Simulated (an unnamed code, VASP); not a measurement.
# TiBr2: VASP beside the unnamed code

One calculation is typed for both programs; each brings its own data sets and cutoff. How far apart do they land? The cell is taken from a series of runs on this material, whose earlier steps may have relaxed or scaled it; both programs get it as it stands.

Calculated with the unnamed code; plane waves, with VASP 6.6.1 beside it; single point at PBEsol, single point at PBEsol, spin-orbit coupling and single point at PBEsol with D3(BJ).

## (1) Starting point

The cell holds 3 atoms: 2 Br and 1 Ti. Its edges and angles: a = 3.629 Å, b = 3.629 Å, c = 18.246 Å, α = 90.0°, β = 90.0°, γ = 120.0°. It derives from TiBr2. As first built, before any earlier steps moved the atoms: kind sheets cut from a layered crystal; sheets 1. Vacuum lies along c.

## (2) the unnamed code: single point, PBEsol

The unnamed code runs on its default PAW (the set named soft_2) files.

With cell and atoms fixed, the geometry can't cause a difference; cores, projectors, grids and the points listed under the comparison can.

The input, input.yaml:

```yaml
crystal:
  lattice:
    - [3.6289999998, 0.0, 0.0]
    - [-1.8144999999, 3.1428061902, 0.0]
    - [0.0, 0.0, 18.246]
  atoms:
    - { symbol: Br, position: [0.3333333333, 0.6666666667, 0.586090747] }
    - { symbol: Ti, position: [0.0, 0.0, 0.5], spin: -0.6 }
    - { symbol: Br, position: [0.6666666667, 0.3333333333, 0.413909253] }
magnetization:
  spin_polarized: true
kpoints:
  mp_grid: { grid: [12, 12, 1] }
scf:
  occupations: { method: fermi_dirac, width: 0.02 }
  n_extra_bands: 8
hamiltonian:
  xc: pbesol
  pseudopotentials: { kind: paw }
output:
  forces: true
  write_potential: true
  volumetric_format: []
  efg: { contact_densities: true }
  dos:
    projected: true
    de: 0.05
    e_range: [-30, 12]
    method: { smearing: { sigma: 0.12, scheme: gaussian } }
  eigenstates:
    kpoints:
      - [0.33333333, 0.33333333, 0.0]
      - [0.31666667, 0.31666667, 0.0]
      - [0.3, 0.3, 0.0]
      - [0.28333333, 0.28333333, 0.0]
      - [0.26666667, 0.26666667, 0.0]
      - [0.25, 0.25, 0.0]
      - [0.23333333, 0.23333333, 0.0]
      - [0.21666667, 0.21666667, 0.0]
      - [0.2, 0.2, 0.0]
      - [0.18333333, 0.18333333, 0.0]
      - [0.16666667, 0.16666667, 0.0]
      - [0.15, 0.15, 0.0]
      - [0.13333333, 0.13333333, 0.0]
      - [0.11666667, 0.11666667, 0.0]
      - [0.1, 0.1, 0.0]
      - [0.08333333, 0.08333333, 0.0]
      - [0.06666667, 0.06666667, 0.0]
      - [0.05, 0.05, 0.0]
      - [0.03333333, 0.03333333, 0.0]
      - [0.01666667, 0.01666667, 0.0]
      - [0.0, 0.0, 0.0]
      - [0.02777778, 0.0, 0.0]
      - [0.05555556, 0.0, 0.0]
      - [0.08333333, 0.0, 0.0]
      - [0.11111111, 0.0, 0.0]
      - [0.13888889, 0.0, 0.0]
      - [0.16666667, 0.0, 0.0]
      - [0.19444444, 0.0, 0.0]
      - [0.22222222, 0.0, 0.0]
      - [0.25, 0.0, 0.0]
      - [0.27777778, 0.0, 0.0]
      - [0.30555556, 0.0, 0.0]
      - [0.33333333, 0.0, 0.0]
      - [0.36111111, 0.0, 0.0]
      - [0.38888889, 0.0, 0.0]
      - [0.41666667, 0.0, 0.0]
      - [0.44444444, 0.0, 0.0]
      - [0.47222222, 0.0, 0.0]
      - [0.5, 0.0, 0.0]
      - [0.48333333, 0.03333333, 0.0]
      - [0.46666667, 0.06666667, 0.0]
      - [0.45, 0.1, 0.0]
      - [0.43333333, 0.13333333, 0.0]
      - [0.41666667, 0.16666667, 0.0]
      - [0.4, 0.2, 0.0]
      - [0.38333333, 0.23333333, 0.0]
      - [0.36666667, 0.26666667, 0.0]
      - [0.35, 0.3, 0.0]
    e_range: [-8.0, 6.0]
    unfold:
      supercell_matrix: [[1, 0, 0], [0, 1, 0], [0, 0, 1]]
      layers:
        axis: 3
        edges: [0.194683, 0.435432, 0.467116, 0.532884, 0.564568, 0.805317]
```

The run is started by

```bash
> dft run input.yaml --threads 2 --pin off --max-ram 4096MiB --backend cpu --events-out ev --progress --plain --runs-dir out
```

Numbers of over 12 decimals in the logs are rounded to 6 here.

The log of the run:

```text
scf.n_extra_bands = 8 over 13 filled bands (N_el = 26.0): the run solves 21 bands
Engine: dft, x86_64-unknown-linux-gnu
Pseudopotentials: kind: paw
Pseudopotential: Br, paw, valence charge 7, recommended cutoff 420 eV (normal), Br.paw
Pseudopotential: Ti, paw, valence charge 12, recommended cutoff 420 eV (normal), Ti.paw
Functional definition: PBEsol
  exchange = pbesol_x
  correlation = pbesol_c
Crystal: 3 atoms, lattice volume = 208.100 Å³
Basis set: ecut = 420 eV, 4021 PW (Γ), exchange–correlation on 50×50×250 points (8 copies of the dense FFT grid, shifted against one another)
Bands: 21, of which v1, the nominal top of the filled ones, is band 13 counted from 1 (12 counted from 0)
Symmetry: 12 space group operations
Space group: P-3m1 (ITA 164), of the structure as read, at distance tolerance 5.9e-5 Å
Magnetic group: BNS 164.85 (UNI 1315), of the structure as read, at distance tolerance 5.9e-5 Å
k-points: 19 of 144
Non-local potential: Br, projectors of the file, l = 0: 2, l = 1: 2, l = 2: 2
Non-local potential: Ti, projectors of the file, l = 0: 3, l = 1: 2, l = 2: 3, l = 3: 1
PAW form: soft (Blöchl's): semilocal exchange-correlation on the pseudo side does not see the compensation charge
PAW frozen core: Br, regenerated for the run's functional, and the local potential with it (the file was generated under x = pbe(κ = 0.804, μ = 0.219515), c = pbe(β = 0.066725))
PAW frozen core: Ti, regenerated for the run's functional, and the local potential with it (the file was generated under x = pbe(κ = 0.804, μ = 0.219515), c = pbe(β = 0.066725))
PAW one-centre angular grid: Br, 110 points (default); XC on 64 Gauss nodes
PAW one-centre angular grid: Ti, 590 points (default); XC on 64 Gauss nodes
Initial density: superposition of atomic densities (neutral atoms: chi_scale 0, normalization atom)
Starting moments: Σ|m| = 0.6 μB on 1 of 3 sites
Initial wavefunctions: pseudopotential atomic-orbital guess
Functional: x = pbesol(κ = 0.804, μ = 0.123457), c = pbesol(β = 0.046)
iter 1 solved again at ethr=2.45e-3 eV; its pass at ethr=3.10e-3 eV (dr2=6.36e-1 eV) is discarded
SCF iter   1: F=—  HF=-7949.948215 eV  |F-HF|=—  |Δ(HF+E_count)|=         —  Δρ=8.34e-3 (↑6.08e-3 ↓8.34e-3)  dr2=6.73e-1  dr2_m=1.13e-2  M=-0.529 μB ∫|m|=0.541 μB  β_m=0.30  ethr=2.45e-3  ⟨swp⟩=1.1  Hψ=6572  notcnv=0
Mixer restart at iter 1: flushing history
preconditioner: auto → LDOS  [metal: Δε(μ)=0.041 eV  Ē_g=7.911 eV  σ=0.020 eV  W_gap=0.42  n_scr=10 (ndim 8)  ℏωp=9.6 eV  f_vac=0.622  D(μ)=1.80/eV (n_scr^D=6)]
spin=Collinear: LDOS preconditioning applied to the charge; magnetization (m = ρ↑ − ρ↓) channel mixes plain (no charge-response kernel on spin).
SCF iter   2: F=—  HF=-7949.940059 eV  |F-HF|=—  |Δ(HF+E_count)|=   8.16e-3  Δρ=5.64e-3 (↑3.67e-3 ↓5.64e-3)  dr2=1.56e-1  dr2_m=5.10e-3  M=-0.547 μB ∫|m|=0.560 μB  β_m=0.43  ethr=2.45e-3  ⟨swp⟩=2.6  Hψ=1347  notcnv=0  defer=3
preconditioner: auto → none  [insulator: Δε(μ)=0.065 eV  Ē_g=10.520 eV  σ=0.020 eV  W_gap=0.57  n_scr=10 (ndim 8)  ℏωp=10.9 eV  f_vac=0.625  D(μ)=1.52/eV (n_scr^D=6)  ε∞_Penn≈2.1]
SCF iter   3: F=—  HF=-7949.974362 eV  |F-HF|=—  |Δ(HF+E_count)|=   3.43e-2  Δρ=4.32e-3 (↑1.93e-3 ↓4.32e-3)  dr2=3.72e-2  dr2_m=1.46e-2  M=-0.742 μB ∫|m|=0.755 μB  β_m=0.41  ethr=6.01e-4  ⟨swp⟩=2.5  Hψ=1532  notcnv=0  defer=71
SCF iter   4: F=—  HF=-7950.007463 eV  |F-HF|=—  |Δ(HF+E_count)|=   3.31e-2  Δρ=3.90e-3 (↑3.17e-3 ↓3.90e-3)  dr2=3.67e-3  dr2_m=2.26e-2  M=-0.854 μB ∫|m|=0.868 μB  β_m=0.70  ethr=1.43e-4  ⟨swp⟩=2.7  Hψ=1225  notcnv=0  defer=78
SCF iter   5: F=—  HF=-7950.033228 eV  |F-HF|=—  |Δ(HF+E_count)|=   2.58e-2  Δρ=6.15e-3 (↑4.47e-3 ↓6.15e-3)  dr2=1.25e-2  dr2_m=5.35e-2  M=-1.113 μB ∫|m|=1.128 μB  β_m=0.50  ethr=1.41e-5  ⟨swp⟩=2.7  Hψ=1531  notcnv=0  defer=84
SCF iter   6: F=—  HF=-7950.024405 eV  |F-HF|=—  |Δ(HF+E_count)|=   8.82e-3  Δρ=2.90e-3 (↑2.02e-3 ↓2.90e-3)  dr2=4.46e-3  dr2_m=1.08e-2  M=-1.171 μB ∫|m|=1.192 μB  β_m=0.22  ethr=1.41e-5  ⟨swp⟩=2.4  Hψ=1687  notcnv=0  defer=80
SCF iter   7: F=—  HF=-7950.033013 eV  |F-HF|=—  |Δ(HF+E_count)|=   8.61e-3  Δρ=2.00e-3 (↑1.43e-3 ↓2.00e-3)  dr2=2.03e-3  dr2_m=4.92e-3  M=-1.260 μB ∫|m|=1.295 μB  β_m=0.56  ethr=1.41e-5  ⟨swp⟩=2.5  Hψ=1622  notcnv=0  defer=80
SCF iter   8: F=—  HF=-7950.032819 eV  |F-HF|=—  |Δ(HF+E_count)|=   1.94e-4  Δρ=8.16e-4 (↑5.49e-4 ↓8.16e-4)  dr2=3.73e-4  dr2_m=7.30e-4  M=-1.377 μB ∫|m|=1.414 μB  β_m=0.78  ethr=7.80e-6  ⟨swp⟩=2.8  Hψ=1318  notcnv=0  defer=78
[...]
SCF iter  10: F=—  HF=-7950.033294 eV  |F-HF|=—  |Δ(HF+E_count)|=   8.39e-4  Δρ=1.17e-4 (↑2.76e-5 ↓1.17e-4)  dr2=1.17e-5  dr2_m=7.59e-6  M=-1.421 μB ∫|m|=1.460 μB  β_m=0.79  ethr=8.69e-7  ⟨swp⟩=2.1  Hψ=1483  notcnv=0  defer=78
SCF iter  11: F=—  HF=-7950.033295 eV  |F-HF|=—  |Δ(HF+E_count)|=   1.06e-6  Δρ=3.96e-5 (↑1.97e-5 ↓3.96e-5)  dr2=3.41e-6  dr2_m=1.40e-6  M=-1.425 μB ∫|m|=1.464 μB  β_m=0.85  ethr=4.52e-8  ⟨swp⟩=2.0  Hψ=1336  notcnv=0  defer=78
SCF iter  12: F=—  HF=-7950.033296 eV  |F-HF|=—  |Δ(HF+E_count)|=   2.30e-7  Δρ=2.34e-5 (↑1.86e-5 ↓2.34e-5)  dr2=4.95e-7  dr2_m=7.88e-7  M=-1.425 μB ∫|m|=1.464 μB  β_m=0.71  ethr=1.31e-8  ⟨swp⟩=2.1  Hψ=1165  notcnv=0  defer=78
SCF iter  13: F=—  HF=-7950.033296 eV  |F-HF|=—  |Δ(HF+E_count)|=   4.52e-8  Δρ=4.80e-6 (↑2.71e-6 ↓4.80e-6)  dr2=1.64e-8  dr2_m=2.18e-8  M=-1.424 μB ∫|m|=1.462 μB  β_m=0.79  ethr=1.90e-9  ⟨swp⟩=2.0  Hψ=1267  notcnv=0  defer=78
SCF iter  14: F=—  HF=-7950.033296 eV  |F-HF|=—  |Δ(HF+E_count)|=   2.63e-8  Δρ=7.23e-7 (↑5.20e-7 ↓7.23e-7)  dr2=3.37e-10  dr2_m=6.86e-10  M=-1.423 μB ∫|m|=1.462 μB  β_m=0.84  ethr=6.29e-11  ⟨swp⟩=2.3  Hψ=1315  notcnv=0  defer=78
SCF iter  15: F=-7950.033296 eV  HF=-7950.033296 eV  |F-HF|=2.38e-10  |Δ(HF+E_count)|=   1.91e-9  Δρ=1.98e-7 (↑1.75e-7 ↓1.98e-7)  dr2=3.03e-10  dr2_m=2.65e-11  M=-1.423 μB ∫|m|=1.462 μB  ethr=1.30e-12  ⟨swp⟩=13.9  Hψ=5702  notcnv=0
SCF 1 converged in 15 iterations: F = -7950.033296 eV  dr2 = 3.03e-10
  greatest PAW one-centre occupation: 0.999 electrons in one spin orbital (limit 2), on the Ti atom at site 1 (counted from 0), in its partial waves of l = 0
Initial density: read from a saved state, or passed on in memory by an earlier SCF of this step, an earlier step, the calling program or the single point that the run made first
Starting moments: Σ|m| = 0.6 μB on 1 of 3 sites; this step starts from the density that it was given
Initial wavefunctions: those read from a saved state, or passed on in memory by an earlier step or the calling program
iter 1 solved again at ethr=1.17e-12 eV; its pass at ethr=3.85e-6 eV (dr2=3.03e-10 eV) is discarded
SCF iter   1: F=—  HF=-7950.033296 eV  |F-HF|=—  |Δ(HF+E_count)|=         —  Δρ=1.97e-7 (↑1.75e-7 ↓1.97e-7)  dr2=3.03e-10  dr2_m=2.65e-11  M=-1.423 μB ∫|m|=1.462 μB  ethr=1.17e-12  ⟨swp⟩=1.0  Hψ=4955  notcnv=0
preconditioner: auto → LDOS  [metal: Δε(μ)=0.006 eV  Ē_g=10.382 eV  σ=0.020 eV  W_gap=0.08  n_scr=10 (ndim 8)  ℏωp=10.9 eV  f_vac=0.633  D(μ)=3.12/eV (n_scr^D=8)]
spin=Collinear: LDOS preconditioning applied to the charge; magnetization (m = ρ↑ − ρ↓) channel mixes plain (no charge-response kernel on spin).
SCF iter   2: F=—  HF=-7950.026433 eV  |F-HF|=—  |Δ(HF+E_count)|=   6.86e-3  Δρ=4.59e-3 (↑1.58e-3 ↓4.59e-3)  dr2=3.06e-2  dr2_m=1.69e-2  M=-1.682 μB ∫|m|=1.737 μB  ethr=3.85e-6  ⟨swp⟩=1.1  Hψ=4649  notcnv=0
SCF iter   3: F=—  HF=-7950.033265 eV  |F-HF|=—  |Δ(HF+E_count)|=   6.83e-3  Δρ=3.42e-4 (↑1.67e-4 ↓3.42e-4)  dr2=1.71e-4  dr2_m=1.09e-4  M=-1.443 μB ∫|m|=1.484 μB  ethr=3.85e-6  ⟨swp⟩=1.0  Hψ=2336  notcnv=0
an SCF towards Hund's moment on open shells that bore less, with the run's symmetry operations kept, reached no lower state that the run goes on to. This is no proof of a minimum
WARN: The output density's exchange-correlation potential varies sharply where the density is thin. Do not read a vacuum level from v_tot or v_xc, or from such a field of the output density. On a cell that repeats whose density bears no net charge and no dipole along the vacuum's axis use v_es (v_loc + v_h of the components); under efield.dipole_correction with no amplitude use v_es + v_field, which holds any externa [...]
NSCF: frozen V_eff on 48 k-points
SCF converged after 15 iterations
Magnetization: -1.4234 μB (12.2883 up, 13.7117 down)
Absolute magnetization: 1.4626 μB (∫|ρ↑−ρ↓|, with the PAW one-centre terms)
Spin contamination: 0.0057 ħ² per cell (⟨S²⟩ above its minimum at these occupations)
Per-site moments (μB) at R_I (Å): [(-0.00998941, 1.080193), (-1.060432, 1.080193), (-0.00998941, 1.080193)]
Free energy (F): -7950.033296 eV
Harris-Foulkes:  -7950.033296 eV  (|F-HF|=2.38e-10)
Internal energy: -7950.029247 eV  (E = F + TS)
E sigma→0 (E₀):  -7950.031271 eV
Entropy (-TS):   -0.004049 eV (-1.350 meV/atom)
Fermi energy:    0.565591 eV
--- Per-component energies (eV) ---
  E_band       = -436.210788
  E_kinetic    = 540.411508
  E_local      = -10838.731517  (includes V_loc(G=0)·N_el)
  E_nonlocal   = 153.861747
  E_hartree    = 5116.703158
  E_xc         = -619.813950
  E_vxc        = -329.313416  (∫ρ·V_xc dr)
  E_paw        = -5429.807138  (= ΣΔE_a)
  E_vpaw       = -195.844428  (= ΣTr[D̂ρ^β])
  E_aug_tail   = 0.000116  (compensation charges beyond the density's cutoff)
  E_ewald      = 3127.022905
  E_core_change = 0.323925  (= ΣΔE_core)
  E_smearing   = -0.004049  (= −TS)
  E_closure    = 0.000000  (closes the sum)
  Σ components = -7950.033296   (vs F -7950.033296, Δ=0.00e0)
--- Forces (eV/Å), atoms counted from 1 ---
  atom   1  Br     0.00000000     0.00000000     0.13705642
  atom   2  Ti     0.00000000     0.00000000     0.00000000
  atom   3  Br    -0.00000000     0.00000000    -0.13705642
  max |Σ_I F_I| component: 2.78e-17 eV/Å
--- PAW observables at the nuclei: V_zz in 10²¹ V/m², potentials from the cell's mean, atoms counted from 1 ---
  atom   1  Br V_zz =    +0.265927   η = 0.0000   by run symmetry: allowed
            electrostatic potential = -4899.132493 V   contact ρ = 292712.319526 e/Å³   contact ρ_s (e/Å³): all electrons +0.134343, valence +0.140889
  atom   2  Ti V_zz =    -0.904983   η = 0.0000   by run symmetry: allowed
            electrostatic potential = -2517.306788 V   contact ρ = 56629.750320 e/Å³   contact ρ_s (e/Å³): all electrons +0.820386, valence -1.238523
  atom   3  Br V_zz =    +0.265927   η = 0.0000   by run symmetry: allowed
            electrostatic potential = -4899.132493 V   contact ρ = 292712.319526 e/Å³   contact ρ_s (e/Å³): all electrons +0.134343, valence +0.140889
--- Band table (eV; the first three rows and the last of 38) ---
  k-point 0 ↑: bands = [... 9 lower, -3.9551, -2.8199, -2.8199, 1.0616, 1.0927, 1.0927, 2.3442, 2.3442, ... 4 higher]
  k-point 1 ↑: bands = [... 9 lower, -3.7164, -3.1761, -2.9146, 1.0134, 1.1746, 1.1959, 2.1614, 2.3341, ... 4 higher]
  k-point 2 ↑: bands = [... 9 lower, -3.9677, -3.6521, -3.1462, 0.8305, 1.3907, 1.4409, 1.9889, 2.3359, ... 4 higher]
  k-point 18 ↓: bands = [... 9 lower, -4.9539, -4.5515, -4.5515, 0.5158, 0.5609, 0.5609, 2.0304, 2.0304, ... 4 higher]
```

Wall time 29 s (2 threads of Intel Xeon 6975P-C (Granite Rapids), shared host); peak memory 0.82 GiB.

[end of part 1 of 3]

[Lines on the potential files, build, host, timing and source positions are cut from VASP's logs without a mark.]

[Logs are printed without paths, hosts, clocks, repeated set-up lines and the standing remarks that a program may print on its own settings, such as how far it seeks lower states.]

[Hosts, paths, dates, database ids (printed as entryN), source tags and the programs' standing remarks are cut or masked in the printed files.]
